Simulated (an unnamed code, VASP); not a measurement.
## Cross-check of ZnS between VASP and the unnamed code

Wanted: the spread between two codes on one cell, functional and k mesh. The cell is taken from a series of runs on this material, whose earlier steps may have relaxed, scaled, displaced or heated it; both programs get it as it stands.

Program: the unnamed code. Level of theory: plane waves, with VASP 6.6.1 beside it; PBE. Results are calculated unless marked as measured.

### 1. The structure

Symmetry: I-4m2, No. 119, tetragonal system. The conventional cell has a = 3.795 Å, b = 3.795 Å, c = 5.661 Å, α = 90.00°, β = 90.00°, γ = 90.00°. Nearest to S lie 4 Zn at 2.37 Å. Nearest to Zn lie 4 S at 2.37 Å. Farther neighbours and most contacts between anions are not listed.

### 2. VASP: zone-centre phonons, PBE

Second derivatives magnify differences that forces hide, and they need a tight electronic threshold.

Lines of VASP's logs that name or quote its potential files are left out.

File INCAR:

```
SYSTEM = ZnS
PREC = Accurate
ENCUT = 500
EDIFF = 1E-08
NELM = 120
ISMEAR = 0
SIGMA = 0.01
LREAL = .FALSE.
ALGO = Normal
GGA = PE
NBANDS = 15
LORBIT = 11
LWAVE = .FALSE.
LCHARG = .FALSE.
ISIF = 2
IBRION = 8
LEPSILON = .TRUE.
LASPH = .TRUE.
GGA_COMPAT = .FALSE.
EFERMI = MIDGAP
KPAR = 2
```

File POSCAR:

```
ZnS
1.0
    0.0000000000      2.6836606295      2.8307040897
    2.6836606295      0.0000000000      2.8307040897
    2.6836606295      2.6836606295      0.0000000000
S Zn
1 1
Direct
    0.0000000000      0.0000000000      0.0000000000
    0.7500000000      0.7500000000      0.7500000000
```

File KPOINTS:

```
Automatic mesh
0
Gamma
12 12 12
0 0 0
```

The projector-augmented-wave data sets are S and Zn (PBE family, release 64).

Command:

```console
$ mpirun -np 2 vasp_std
```

Numbers of over 12 decimals in the logs are rounded to 6 here.

Log:

```text
[banner, memory and clock lines left out]
running    2 mpi-ranks, on    1 nodes
 distrk:  each k-point on    1 cores,    2 groups
 distr:  one band on    1 cores,    1 groups

 POSCAR found type information on POSCAR S Zn
 POSCAR found :  2 types and       2 ions
 LDA part: xc-table for (Slater+PW92), standard interpolation
 POSCAR, INCAR and KPOINTS ok, starting setup
 FFT: planning ... GRIDC
 FFT: planning ... GRID_SOFT
 FFT: planning ... GRID
 WAVECAR not read
 entering main loop
       N       E                     dE             d eps       ncg     rms          rms(c)
DAV:   1     0.819834161301E+02    0.81983E+02   -0.84534E+03  4890   0.137E+03
DAV:   2    -0.190174149551E+01   -0.83885E+02   -0.78566E+02  5569   0.262E+02
DAV:   3    -0.721494646152E+01   -0.53132E+01   -0.52849E+01  6220   0.627E+01
DAV:   4    -0.727016314507E+01   -0.55217E-01   -0.55201E-01  5898   0.674E+00
DAV:   5    -0.727082178414E+01   -0.65864E-03   -0.65862E-03  6346   0.703E-01    0.645E+00
DAV:   6    -0.685990096990E+01    0.41092E+00   -0.79183E-01  7435   0.314E+01    0.506E+00
DAV:   7    -0.684150105881E+01    0.18400E-01   -0.25861E-01  5646   0.468E+00    0.262E+00
DAV:   8    -0.684081860055E+01    0.68246E-03   -0.51536E-03  5915   0.753E-01    0.702E-01
DAV:   9    -0.684111283911E+01   -0.29424E-03   -0.11793E-03  5912   0.289E-01    0.102E-01
DAV:  10    -0.684128024262E+01   -0.16740E-03   -0.18050E-04  5758   0.150E-01    0.534E-02
DAV:  11    -0.684127969282E+01    0.54979E-06   -0.35123E-05  6269   0.100E-01    0.556E-03
DAV:  12    -0.684128070672E+01   -0.10139E-05   -0.34286E-06  6311   0.226E-02    0.392E-03
DAV:  13    -0.684128077670E+01   -0.69976E-07   -0.63676E-07  5653   0.101E-02    0.180E-03
DAV:  14    -0.684128074832E+01    0.28381E-07   -0.87697E-08  6437   0.240E-03    0.851E-04
DAV:  15    -0.684128076784E+01   -0.19525E-07   -0.40951E-09  4090   0.873E-04    0.146E-04
DAV:  16    -0.684128077502E+01   -0.71786E-08   -0.12622E-09  3096   0.619E-04
   1 F= -.68412808E+01 E0= -.68412808E+01  d E =0.000000E+00
 Linear response reoptimize wavefunctions to high precision
DAV:   1    -0.684128077555E+01   -0.53160E-09   -0.61966E-10  3922   0.247E-04
DAV:   2    -0.684128077554E+01    0.14552E-10   -0.48121E-11  2781   0.631E-05
 Linear response G [H, r] |phi>, progress :
  Direction:   1
       N       E                     dE             d eps       ncg     rms
RMM:   1    -0.491197676104E+02   -0.49120E+02    0.12279E+02  8227   0.689E+01
RMM:   2    -0.492063782205E+02   -0.86611E-01   -0.91674E+00  8587   0.240E+01
RMM:   3    -0.493879366224E+02   -0.18156E+00   -0.53114E-01  9283   0.549E+00
RMM:   4    -0.493957457001E+02   -0.78091E-02   -0.20712E-02  9403   0.108E+00
RMM:   5    -0.493957197543E+02    0.25946E-04   -0.44896E-04  9632   0.253E-01
RMM:   6    -0.493958816978E+02   -0.16194E-03   -0.45934E-04  9658   0.669E-02
RMM:   7    -0.493958393632E+02    0.42335E-04    0.87977E-05  9786   0.194E-02
RMM:   8    -0.493958539372E+02   -0.14574E-04   -0.39915E-05  9820   0.630E-03
RMM:   9    -0.493958484649E+02    0.54723E-05    0.25302E-05  9098   0.224E-03
RMM:  10    -0.493958507179E+02   -0.22530E-05   -0.87365E-06  7199   0.104E-03
RMM:  11    -0.493958502070E+02    0.51086E-06   -0.20519E-06  6309   0.603E-04
RMM:  12    -0.493958505101E+02   -0.30309E-06    0.11127E-05  5495   0.472E-04
RMM:  13    -0.493958503237E+02    0.18637E-06   -0.11166E-05  5033   0.414E-04
RMM:  14    -0.493958505990E+02   -0.27526E-06    0.12034E-05  4636   0.393E-04
RMM:  15    -0.493958502958E+02    0.30323E-06   -0.11332E-05  4300   0.387E-04
RMM:  16    -0.493958505958E+02   -0.30008E-06    0.71087E-07  4044   0.386E-04
 Linear response G [H, r] |phi>, progress :
  Direction:   2
       N       E                     dE             d eps       ncg     rms
RMM:   1    -0.454885874379E+02   -0.45489E+02    0.15053E+02  8161   0.695E+01
RMM:   2    -0.471525416463E+02   -0.16640E+01   -0.84170E+00  8555   0.232E+01
RMM:   3    -0.473254498770E+02   -0.17291E+00   -0.51702E-01  9207   0.531E+00
RMM:   4    -0.473309818418E+02   -0.55320E-02   -0.15317E-02  9418   0.109E+00
RMM:   5    -0.473315462783E+02   -0.56444E-03   -0.14779E-03  9592   0.272E-01
RMM:   6    -0.473316796154E+02   -0.13334E-03   -0.44854E-04  9629   0.722E-02
RMM:   7    -0.473316391712E+02    0.40444E-04    0.84138E-05  9767   0.206E-02
RMM:   8    -0.473316538272E+02   -0.14656E-04   -0.42716E-05  9774   0.652E-03
RMM:   9    -0.473316480991E+02    0.57280E-05    0.20259E-05  9045   0.224E-03
RMM:  10    -0.473316500869E+02   -0.19877E-05    0.35140E-06  7076   0.988E-04
RMM:  11    -0.473316494334E+02    0.65345E-06   -0.82725E-06  6211   0.547E-04
RMM:  12    -0.473316497350E+02   -0.30161E-06    0.32951E-06  5479   0.417E-04
RMM:  13    -0.473316496457E+02    0.89275E-07   -0.58791E-06  5110   0.364E-04
RMM:  14    -0.473316496149E+02    0.30856E-07   -0.72648E-06  4677   0.345E-04
[...]
RMM:   5    -0.596826266877E+00   -0.16233E-01   -0.13128E-03 24796   0.227E-01    0.536E-02
RMM:   6    -0.597242569320E+00   -0.41630E-03   -0.17928E-04 26287   0.711E-02    0.255E-02
RMM:   7    -0.598532579724E+00   -0.12900E-02   -0.42377E-05 25157   0.310E-02    0.304E-03
RMM:   8    -0.598610178281E+00   -0.77599E-04   -0.41388E-06 26743   0.675E-03    0.173E-03
[...]
RMM:   9    -0.622057447866E+00    0.27096E-04   -0.33845E-07 15335   0.270E-03    0.624E-04
RMM:  10    -0.622065430676E+00   -0.79828E-05   -0.63080E-08 15895   0.607E-04    0.245E-04
RMM:  11    -0.622064349595E+00    0.10811E-05   -0.26198E-08 14292   0.360E-04    0.381E-05
RMM:  12    -0.622063694515E+00    0.65508E-06   -0.92022E-08 11322   0.806E-05    0.112E-05
RMM:  13    -0.622063765888E+00   -0.71374E-07    0.80143E-09  7605   0.463E-05    0.244E-06
 change of polarisation eV/A/(eV/A) component  3 :     0.344     0.024     1.149
 dielectric tensor                  component  3 :     1.525     0.105     6.099
 Linear response DOF=           4
 Linear response progress:
  Degree of freedom:   1/  4
       N       E                     dE             d eps       ncg     rms          rms(c)
RMM:   1    -0.107176720022E+00   -0.10718E+00    0.45051E-02 35985   0.216E+00
RMM:   2    -0.104688811872E+00    0.24879E-02   -0.46093E-03 22856   0.620E-01    0.154E-01
RMM:   3    -0.105129345352E+00   -0.44053E-03   -0.27851E-04 24750   0.132E-01    0.768E-02
RMM:   4    -0.105615628692E+00   -0.48628E-03   -0.47374E-05 25169   0.487E-02    0.154E-02
RMM:   5    -0.105664685119E+00   -0.49056E-04   -0.31695E-06 26193   0.131E-02    0.938E-03
RMM:   6    -0.105652015886E+00    0.12669E-04   -0.37903E-07 25481   0.385E-03    0.467E-03
RMM:   7    -0.105655765045E+00   -0.37492E-05   -0.12945E-07 24602   0.146E-03    0.399E-04
RMM:   8    -0.105655411908E+00    0.35314E-06   -0.25696E-08 26508   0.377E-04    0.676E-05
RMM:   9    -0.105654795387E+00    0.61652E-06   -0.23716E-08 25216   0.157E-04    0.516E-05
RMM:  10    -0.105655089371E+00   -0.29398E-06   -0.21309E-08 26703   0.555E-05    0.122E-05
RMM:  11    -0.105655170213E+00   -0.80842E-07   -0.38389E-08 26640   0.287E-05    0.889E-06
RMM:  12    -0.105655162205E+00    0.80085E-08   -0.33440E-08 24185   0.144E-05    0.781E-07
 first order change of Fermi-energy   0.53882E-04
 force on displaced ion       1 direction 1 :  -5.066  -0.000   0.000
 Born effective charge ion    1 direction 1 :  -2.007   0.000   0.000
 Linear response progress:
  Degree of freedom:   2/  4
       N       E                     dE             d eps       ncg     rms          rms(c)
RMM:   1    -0.107239496779E+00   -0.10724E+00    0.54182E-02 20844   0.219E+00
RMM:   2    -0.105112222266E+00    0.21273E-02   -0.46880E-03 13622   0.611E-01    0.164E-01
RMM:   3    -0.105579969195E+00   -0.46775E-03   -0.28646E-04 14472   0.132E-01    0.807E-02
RMM:   4    -0.106087651066E+00   -0.50768E-03   -0.57805E-05 14777   0.516E-02    0.163E-02
RMM:   5    -0.106129769768E+00   -0.42119E-04   -0.39024E-06 15103   0.147E-02    0.951E-03
RMM:   6    -0.106117123135E+00    0.12647E-04   -0.34278E-07 15058   0.393E-03    0.533E-03
RMM:   7    -0.106121723645E+00   -0.46005E-05   -0.11975E-07 14185   0.167E-03    0.319E-04
RMM:   8    -0.106120918041E+00    0.80560E-06    0.18726E-09 15515   0.382E-04    0.846E-05
RMM:   9    -0.106120170100E+00    0.74794E-06   -0.14007E-09 14635   0.175E-04    0.768E-05
RMM:  10    -0.106120518706E+00   -0.34861E-06   -0.38165E-09 15474   0.626E-05    0.136E-05
RMM:  11    -0.106120592798E+00   -0.74092E-07   -0.40858E-08 15535   0.283E-05    0.102E-05
RMM:  12    -0.106120582274E+00    0.10524E-07   -0.16513E-08 14413   0.113E-05    0.730E-07
RMM:  13    -0.106120584359E+00   -0.20842E-08   -0.24047E-08 10635   0.801E-06    0.820E-07
 first order change of Fermi-energy   0.39290E+00
 force on displaced ion       1 direction 3 :  -0.000  -0.000  -5.262
 Born effective charge ion    1 direction 3 :   0.000   0.000  -2.150
 Linear response progress:
  Degree of freedom:   3/  4
       N       E                     dE             d eps       ncg     rms          rms(c)
RMM:   1    -0.211416473869E+00   -0.21142E+00   -0.11484E-02 20116   0.203E+00
RMM:   2    -0.209727159407E+00    0.16893E-02   -0.26098E-03 22831   0.399E-01    0.105E-01
RMM:   3    -0.209423339580E+00    0.30382E-03   -0.50661E-05 27016   0.592E-02    0.624E-02
RMM:   4    -0.208989495352E+00    0.43384E-03   -0.13519E-05 26332   0.291E-02    0.268E-03
RMM:   5    -0.208976545756E+00    0.12950E-04   -0.29340E-07 28001   0.394E-03    0.164E-03
RMM:   6    -0.208976115057E+00    0.43070E-06   -0.17599E-07 26715   0.258E-03    0.332E-04
RMM:   7    -0.208976100948E+00    0.14108E-07   -0.51864E-09 28401   0.353E-04    0.118E-04
RMM:   8    -0.208975665986E+00    0.43496E-06   -0.70077E-09 27072   0.257E-04    0.306E-05
RMM:   9    -0.208975636654E+00    0.29332E-07   -0.27271E-09 28754   0.742E-05    0.672E-06
RMM:  10    -0.208975687925E+00   -0.51271E-07   -0.32530E-09 28567   0.296E-05    0.398E-06
RMM:  11    -0.208975704513E+00   -0.16588E-07   -0.33835E-09 27015   0.211E-05    0.722E-07
RMM:  12    -0.208975703324E+00    0.11887E-08   -0.29053E-09 18786   0.154E-05    0.275E-07
 first order change of Fermi-energy  -0.14907E-04
 force on displaced ion       2 direction 1 :  -5.006  -0.000   0.000
 Born effective charge ion    2 direction 1 :   2.007   0.000   0.000
 Linear response progress:
  Degree of freedom:   4/  4
       N       E                     dE             d eps       ncg     rms          rms(c)
RMM:   1    -0.211638641833E+00   -0.21164E+00   -0.11519E-02 11878   0.202E+00
RMM:   2    -0.210033888204E+00    0.16048E-02   -0.26764E-03 13448   0.400E-01    0.112E-01
RMM:   3    -0.209733424244E+00    0.30046E-03   -0.51481E-05 15819   0.603E-02    0.659E-02
RMM:   4    -0.209315065343E+00    0.41836E-03   -0.13188E-05 15452   0.284E-02    0.342E-03
RMM:   5    -0.209296246166E+00    0.18819E-04   -0.31369E-07 16416   0.423E-03    0.164E-03
RMM:   6    -0.209296331268E+00   -0.85102E-07   -0.11959E-07 15865   0.214E-03    0.407E-04
RMM:   7    -0.209296309484E+00    0.21783E-07   -0.18691E-08 16440   0.604E-04    0.134E-04
RMM:   8    -0.209296128910E+00    0.18057E-06   -0.63661E-09 16308   0.272E-04    0.527E-05
RMM:   9    -0.209295979573E+00    0.14934E-06   -0.20435E-09 16516   0.905E-05    0.620E-06
RMM:  10    -0.209296012164E+00   -0.32591E-07   -0.26480E-09 16907   0.247E-05    0.371E-06
RMM:  11    -0.209296028226E+00   -0.16061E-07   -0.26031E-09 15890   0.182E-05    0.853E-07
RMM:  12    -0.209296031068E+00   -0.28418E-08   -0.26980E-09 11375   0.108E-05    0.374E-07
 first order change of Fermi-energy  -0.39220E+00
 force on displaced ion       2 direction 3 :  -0.000  -0.000  -5.233
 Born effective charge ion    2 direction 3 :   0.000   0.000   2.150
 Born effective charges drift removed
 Linear response finished
```

OUTCAR, selected parts (step 2):

```text
ion  position               nearest neighbor table
   1  0.000  0.000  0.000-   2 2.37   2 2.37   2 2.37   2 2.37
   2  0.750  0.750  0.750-   1 2.37   1 2.37   1 2.37   1 2.37

  LATTYP: Found a body centered tetragonal cell.
 ALAT       =     3.7952692590
 C/A-ratio  =     1.4917013242

 Subroutine GETGRP returns: Found  8 space group operations
 (whereof  8 operations were pure point group operations)

The static configuration has the point symmetry D_2d.

 Found    163 irreducible k-points:

   k-points           NKPTS =    163   k-points in BZ     NKDIM =    163   number of bands    NBANDS=     15

   dimension x,y,z NGX =    28 NGY =   28 NGZ =   28
   dimension x,y,z NGXF=    56 NGYF=   56 NGZF=   56

   ENCUT  =  500.0 eV  36.75 Ry    6.06 a.u.   7.11  7.11  6.92*2*pi/ulx,y,z

   NELECT =      18.0000    total number of electrons

 k-points in reciprocal lattice and weights: Automatic mesh
   0.00000000  0.00000000  0.00000000       0.001
   0.08333333 -0.00000000  0.00000000       0.005
   0.16666667 -0.00000000  0.00000000       0.005
   0.25000000  0.00000000  0.00000000       0.005
   0.33333333 -0.00000000  0.00000000       0.005
   0.41666667 -0.00000000  0.00000000       0.005
   0.50000000  0.00000000  0.00000000       0.002
   0.08333333  0.08333333  0.00000000       0.001
   0.16666667  0.08333333  0.00000000       0.005
[...]
-0.33333333  0.16666667  0.50000000       0.002
  -0.25000000  0.25000000  0.50000000       0.001

 average (electrostatic) potential at core
       1 -88.8030       2 -36.4858

  Total        0.0314386      0.0314386     -0.5809052      0.0000000      0.0000000      0.0000000
  in kB        1.2353633      1.2353633    -22.8263359      0.0000000      0.0000000      0.0000000
  external PRESSURE =      -6.7852031 kB  Pullay stress =       0.0000000 kB

  energy-cutoff  :      500.00
  volume of cell :       40.77
      direct lattice vectors                 reciprocal lattice vectors
     0.000000000  2.683660629  2.830704090    -0.186312678  0.186312678  0.176634499
     2.683660629  0.000000000  2.830704090     0.186312678 -0.186312678  0.176634499
     2.683660629  2.683660629  0.000000000     0.186312678  0.186312678 -0.176634499

 POSITION                                       TOTAL-FORCE (eV/Angst)
 -----------------------------------------------------------------------------------
      0.00000      0.00000      0.00000         0.000000      0.000000     -0.000000
      4.02549      4.02549      4.24606        -0.000000     -0.000000      0.000000
 -----------------------------------------------------------------------------------
    total drift:                                0.000000      0.000000     -0.000000

 MACROSCOPIC STATIC DIELECTRIC TENSOR (including local field effects in DFT)
 ------------------------------------------------------
           5.894926     0.000000     0.000000
           0.000000     5.894926    -0.000000
          -0.000000    -0.000000     6.099229
 ------------------------------------------------------

 PIEZOELECTRIC TENSOR (including local field effects)  for field in x, y, z        (C/m^2)
          XX          YY          ZZ          XY          YZ          ZX
  --------------------------------------------------------------------------------
  x     0.00000     0.00000    -0.00000     0.00000    -0.70683     0.00000
  y     0.00000     0.00000    -0.00000     0.00000     0.00000    -0.70683
  z     0.00000     0.00000     0.00000    -0.65550     0.00000     0.00000

 BORN EFFECTIVE CHARGES (including local field effects) (in |e|, cummulative output)
 ---------------------------------------------------------------------------------
 ion    1
    1    -2.00698     0.00000     0.00000
    2     0.00000    -2.00698     0.00000
    3     0.00000     0.00000    -2.14998
 ion    2
    1     2.00698     0.00000    -0.00000
    2    -0.00000     2.00698     0.00000
    3     0.00000     0.00000     2.14998

 Eigenvectors and eigenvalues of the dynamical matrix
 ----------------------------------------------------

   1 f  =    7.724419 THz    48.533955 2PiTHz  257.658879 cm-1    31.945615 meV
             X         Y         Z           dx          dy          dz
      0.000000  0.000000  0.000000     0.000000   -0.000000   -0.819884
      4.025491  4.025491  4.246056     0.000000    0.000000    0.572530

   2 f  =    7.571165 THz    47.571031 2PiTHz  252.546873 cm-1    31.311808 meV
             X         Y         Z           dx          dy          dz
      0.000000  0.000000  0.000000    -0.820715    0.000000    0.000000
      4.025491  4.025491  4.246056     0.571338    0.000000    0.000000

   3 f  =    7.571165 THz    47.571031 2PiTHz  252.546873 cm-1    31.311808 meV
             X         Y         Z           dx          dy          dz
      0.000000  0.000000  0.000000     0.000000    0.820715   -0.000000
      4.025491  4.025491  4.246056     0.000000   -0.571338    0.000000

   4 f/i=    0.010196 THz     0.064063 2PiTHz    0.340099 cm-1     0.042167 meV
             X         Y         Z           dx          dy          dz
      0.000000  0.000000  0.000000     0.000000   -0.000000    0.572530
      4.025491  4.025491  4.246056     0.000000   -0.000000    0.819884

   5 f/i=    0.021000 THz     0.131944 2PiTHz    0.700470 cm-1     0.086847 meV
             X         Y         Z           dx          dy          dz
      0.000000  0.000000  0.000000     0.000000   -0.571338   -0.000000
      4.025491  4.025491  4.246056     0.000000   -0.820715   -0.000000

   6 f/i=    0.021000 THz     0.131944 2PiTHz    0.700470 cm-1     0.086847 meV
             X         Y         Z           dx          dy          dz
      0.000000  0.000000  0.000000    -0.571338    0.000000    0.000000
      4.025491  4.025491  4.246056    -0.820715    0.000000    0.000000

 MACROSCOPIC STATIC DIELECTRIC TENSOR IONIC CONTRIBUTION
 ------------------------------------------------------
           3.549558    -0.000000    -0.000000
          -0.000000     3.549558     0.000000
          -0.000000     0.000000     3.909260
 ------------------------------------------------------

 ELASTIC MODULI CONTR FROM IONIC RELAXATION (kBar)
 Direction    XX          YY          ZZ          XY          YZ          ZX
 --------------------------------------------------------------------------------
 XX           0.0000      0.0000      0.0000      0.0000      0.0000      0.0000
 YY           0.0000      0.0000      0.0000      0.0000      0.0000      0.0000
 ZZ           0.0000      0.0000      0.0000      0.0000      0.0000      0.0000
 XY           0.0000      0.0000      0.0000   -158.9440      0.0000     -0.0000
 YZ           0.0000      0.0000      0.0000      0.0000   -146.6934      0.0000
 ZX           0.0000      0.0000      0.0000     -0.0000      0.0000   -133.4572
 --------------------------------------------------------------------------------

 PIEZOELECTRIC TENSOR IONIC CONTR  for field in x, y, z        (C/m^2)
          XX          YY          ZZ          XY          YZ          ZX
  --------------------------------------------------------------------------------
  x     0.00000     0.00000     0.00000    -0.00000     0.67899    -0.00000
  y     0.00000     0.00000     0.00000     0.00000    -0.00000     0.64764
  z     0.00000     0.00000     0.00000     0.74172    -0.00000     0.00000
```

The dielectric response converges more slowly with the mesh than energies do, so tensor and charges may still move on a finer one.

(Part 1 of 2 ends here.)

[Lines on the potential files, build, host, timing and source positions are cut from VASP's logs without a mark.]

[Logs are printed without paths, hosts, clocks, repeated set-up lines and the standing remarks that a program may print on its own settings, such as how far it seeks lower states.]

[Hosts, paths, dates, database ids (printed as entryN), source tags and the programs' standing remarks are cut or masked in the printed files.]

[VASP runs that did not converge can be left out without a line of their own.]
